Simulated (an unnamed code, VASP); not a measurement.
# Pd29Rh3 (Pd0.92Rh0.08, fcc substitutional solid solution) in two plane-wave programs, part 2 of 2

Aim: how closely do two programs agree when they are given the same cell, functional and k mesh? The cell is invented: As first built, before any earlier steps moved the atoms or strained the cell (in the runner's words): 2x2x2 conventional cells of the Pd type (32 atoms: 3 Rh, 29 Pd); Pd/Rh share their sites, the best of 600 random draws by like-pair counts in two shells; start lattice by linear mixing of the end members' cells; atoms moved at random by 0.02 A. It may not be a known or stable phase. Of the first pair: The structure shown is the start of the unnamed-code relaxation below; VASP solves that cell, so the two are compared at the walk's first step.

VASP 6.6.1 and the unnamed code.

So far. Step 3 (VASP: single point, PBEsol, start cell, pair 1): The run ends at a pressure of -3.79 GPa, with forces up to 0.58 eV/Å.

## (4) Comparison

Known differences besides the potentials themselves: the data sets hold 573 valence electrons in the unnamed code (on its default PAW (the set named soft_2) files) and 335 in VASP; the cutoff is 420 eV in the unnamed code and 400 eV in VASP (PREC = Accurate, projectors in real space); the unnamed code makes its cores anew for this functional, VASP keeps those of its PBE data sets. Total energies have different zeros and are not compared.

Forces on 8 of the 32 atoms, those with the largest forces and the largest differences (eV/Å; atoms numbered as in POSCAR):

| atom | unnamed code x, y, z | VASP x, y, z |
| --- | --- | --- |
| Rh1 | -0.147, -0.213, 0.392 | -0.147, -0.213, 0.393 |
| Rh3 | 0.196, 0.434, -0.071 | 0.196, 0.434, -0.072 |
| Pd7 | 0.051, 0.520, 0.193 | 0.050, 0.514, 0.192 |
| Pd13 | -0.092, -0.555, -0.158 | -0.092, -0.548, -0.153 |
| Pd20 | 0.260, 0.301, -0.213 | 0.257, 0.298, -0.209 |
| Pd26 | -0.341, -0.315, -0.155 | -0.337, -0.311, -0.152 |
| Pd31 | 0.223, -0.204, 0.363 | 0.220, -0.202, 0.360 |
| Pd32 | 0.173, -0.171, 0.294 | 0.171, -0.168, 0.289 |

The forces differ by 2.3 meV/Å r.m.s., which is 1.2 % of the r.m.s. force of 0.200 eV/Å (both taken over all components).

## (5) the unnamed code: relaxation, PBEsol

This run makes the geometry at which the two programs are then compared. The cell compared in this pair holds 462.16 Å³, against 469.18 Å³ for the pair before.

The structure compared here is the end of the unnamed-code relaxation.

This is the run of step 2 again, met here at its other cell.

## (6) VASP: single point, PBEsol, relaxed cell, pair 2

The same cell, functional, mesh and smearing now go to VASP, with its own data sets.

INCAR

```
SYSTEM = Pd29Rh3
PREC = Accurate
ENCUT = 500
EDIFF = 1E-06
NELM = 120
ISMEAR = 1
SIGMA = 0.15
LREAL = Auto
ALGO = Normal
GGA = PS
NBANDS = 196
LASPH = .TRUE.
LORBIT = 11
LWAVE = .FALSE.
LCHARG = .FALSE.
ISIF = 2
GGA_COMPAT = .FALSE.
KPAR = 4
```

POSCAR

```
Pd29Rh3
1.0
    7.7398050000     -0.0007490000     -0.0008640000
   -0.0007490000      7.7272460000     -0.0012780000
   -0.0008640000     -0.0012780000      7.7274590000
Rh Pd
3 29
Direct
    0.0001400000      0.4962900000      0.0036400000
    0.2468500000      0.4993200000      0.2468800000
    0.7534100000      0.2530500000      0.0005900000
    0.9993400000      0.0005400000      0.0006800000
    0.0001700000      0.2512500000      0.2486500000
    0.2502200000      0.9994600000      0.2500200000
    0.2492700000      0.2512400000      0.0017900000
    0.0001300000      0.9993800000      0.5005500000
    0.9991500000      0.2511400000      0.7529500000
    0.2501900000      0.9993700000      0.7509000000
    0.2500000000      0.2511500000      0.4988300000
    0.0011400000      0.7469900000      0.2487900000
    0.2486500000      0.7465700000      0.0015800000
    0.0009400000      0.4992300000      0.4993900000
    0.0001300000      0.7474400000      0.7525000000
    0.2490300000      0.4990500000      0.7522700000
    0.2498500000      0.7472400000      0.4988100000
    0.5017400000      0.0009900000      0.0006800000
    0.5001200000      0.2511500000      0.2487900000
    0.7502700000      0.0011500000      0.2487600000
    0.5001400000      0.9996000000      0.5003300000
    0.5016900000      0.2499700000      0.7522200000
    0.7503900000      0.0011100000      0.7526900000
    0.7500700000      0.2499000000      0.5004600000
    0.5001500000      0.4984500000      0.0014800000
    0.4985800000      0.7476900000      0.2499700000
    0.7510200000      0.4981200000      0.2487000000
    0.7512600000      0.7476700000      0.0008900000
    0.4985500000      0.4992500000      0.4989100000
    0.5001400000      0.7491300000      0.7507800000
    0.7516300000      0.4983400000      0.7533700000
    0.7501200000      0.7490200000      0.5005400000
```

KPOINTS

```
Automatic mesh
0
Gamma
3 3 3
0 0 0
```

PAW data sets: Rh_pv and Pd (PBE family, release 64).

Command:

```bash
$ mpirun -np 4 vasp_std
```

Numbers of over 12 decimals in the logs are rounded to 6 here.

The log of the run:

```text
[banner, memory and clock lines left out]
running    4 mpi-ranks, on    1 nodes
[...]
[... a notice as in an earlier step ...]

 LDA part: xc-table for (Slater+PW92), standard interpolation
 POSCAR, INCAR and KPOINTS ok, starting setup
[...]
entering main loop
       N       E                     dE             d eps       ncg     rms          rms(c)
DAV:   1     0.274254758924E+04    0.27425E+04   -0.17065E+05  5856   0.168E+03
DAV:   2    -0.632641055529E+02   -0.28058E+04   -0.26934E+04  5744   0.426E+02
DAV:   3    -0.205065916028E+03   -0.14180E+03   -0.12560E+03  6152   0.907E+01
DAV:   4    -0.210022203213E+03   -0.49563E+01   -0.48806E+01  5816   0.157E+01
[...]
DAV:  23    -0.196652818047E+03    0.28619E-06   -0.12984E-05  5600   0.164E-02    0.168E-02
DAV:  24    -0.196652815813E+03    0.22333E-05   -0.49430E-06  3616   0.111E-02    0.419E-03
DAV:  25    -0.196652815712E+03    0.10183E-06   -0.10320E-06  2840   0.462E-03
   1 F= -.19665282E+03 E0= -.19660615E+03  d E =-.139986E+00
```

From OUTCAR (step 6):

```text
  Total       -0.8801593     -0.8979520     -0.9071991     -0.0245947     -0.0209717     -0.0057397
  in kB       -3.0512685     -3.1129507     -3.1450078     -0.0852628     -0.0727032     -0.0198981
  external PRESSURE =      -3.1030757 kB  Pullay stress =       0.0000000 kB

 POSITION                                       TOTAL-FORCE (eV/Angst)
 -----------------------------------------------------------------------------------
      0.00071      3.83495      0.02749        -0.000820     -0.001231      0.001737
      1.90998      3.85787      1.90690        -0.004540     -0.000864      0.001254
      5.83106      1.95481      0.00358         0.005373     -0.002178      0.001989
      7.73470      0.00342      0.00439        -0.012865      0.011504      0.010828
      0.00091      1.94115      1.92111        -0.002229      0.008563     -0.006640
      1.93569      7.72257      1.93053         0.002985     -0.006482     -0.000676
      1.92911      1.94120      0.01330        -0.002547      0.003606      0.003695
     -0.00017      7.72182      3.86670         0.001779     -0.009201      0.008734
      7.73239      1.93891      5.81721         0.000206     -0.001323      0.002508
      1.93502      7.72123      5.80106         0.002132     -0.007021      0.009969
      1.93433      1.93987      3.85415         0.001445      0.015456     -0.016105
      0.00805      5.77186      1.92156        -0.001001     -0.001295     -0.000326
      1.92394      5.76874      0.01104         0.001017     -0.001169     -0.001410
      0.00647      3.85703      3.85838         0.013524     -0.007739     -0.008842
[...]
-----------------------------------------------------------------------------------
    total drift:                                0.018954     -0.041366      0.031893

  FREE ENERGIE OF THE ION-ELECTRON SYSTEM (eV)
  ---------------------------------------------------
  free  energy   TOTEN  =      -196.6528157117 eV

  energy  without entropy=     -196.5128297868  energy(sigma->0) =     -196.60615374

[... 1 part as in an earlier step ...]

[... 2 further parts left out ...]
[key lines of the parts left out:]
E-fermi :  10.0792
```

The run ends at a pressure of -0.31 GPa, with forces up to 0.022 eV/Å.

## (7) Comparison

What differs besides the data sets and the points named for the pairs above, as far as they apply: the data sets hold 573 valence electrons in the unnamed code (on its default PAW (the set named soft_2) files) and 335 in VASP; the cutoff is 420 eV in the unnamed code and 500 eV in VASP (PREC = Accurate, projectors in real space); the unnamed code's pressure holds a Pulay correction, VASP's none. Total energies have different zeros and are not compared.

The two programs side by side:

| quantity | unnamed code | VASP | difference |
| --- | --- | --- | --- |
| pressure (GPa) | 0.01 | -0.31 | +0.32 |

The largest component of a force difference here is 15 meV/Å.

## (8) What came out

```yaml
r_m_s_force_difference_single_point_pbesol_start_cell_pair_1: 2.3 meV/Å
difference_in_pressure_single_point_pbesol_relaxed_cell_pair_2: 0.32 GPa
```

**Reading.** The difference in pressure is 0.32 GPa (single point, PBEsol, relaxed cell, pair 2), within the 1 GPa picked in this series as the mark of a large difference. The data sets hold unlike numbers of valence electrons (573 in the unnamed code and 335 in VASP), so part of the differences may come from the potentials. Such differences can come from data sets, numerical settings and the points named under the comparisons, not from the functional's error against experiment.

[Lines on the potential files, build, host, timing and source positions are cut from VASP's logs without a mark.]

[Logs are printed without paths, hosts, clocks, repeated set-up lines and the standing remarks that a program may print on its own settings, such as how far it seeks lower states.]

[Hosts, paths, dates, database ids (printed as entryN), source tags and the programs' standing remarks are cut or masked in the printed files.]

[VASP runs that did not converge can be left out without a line of their own.]
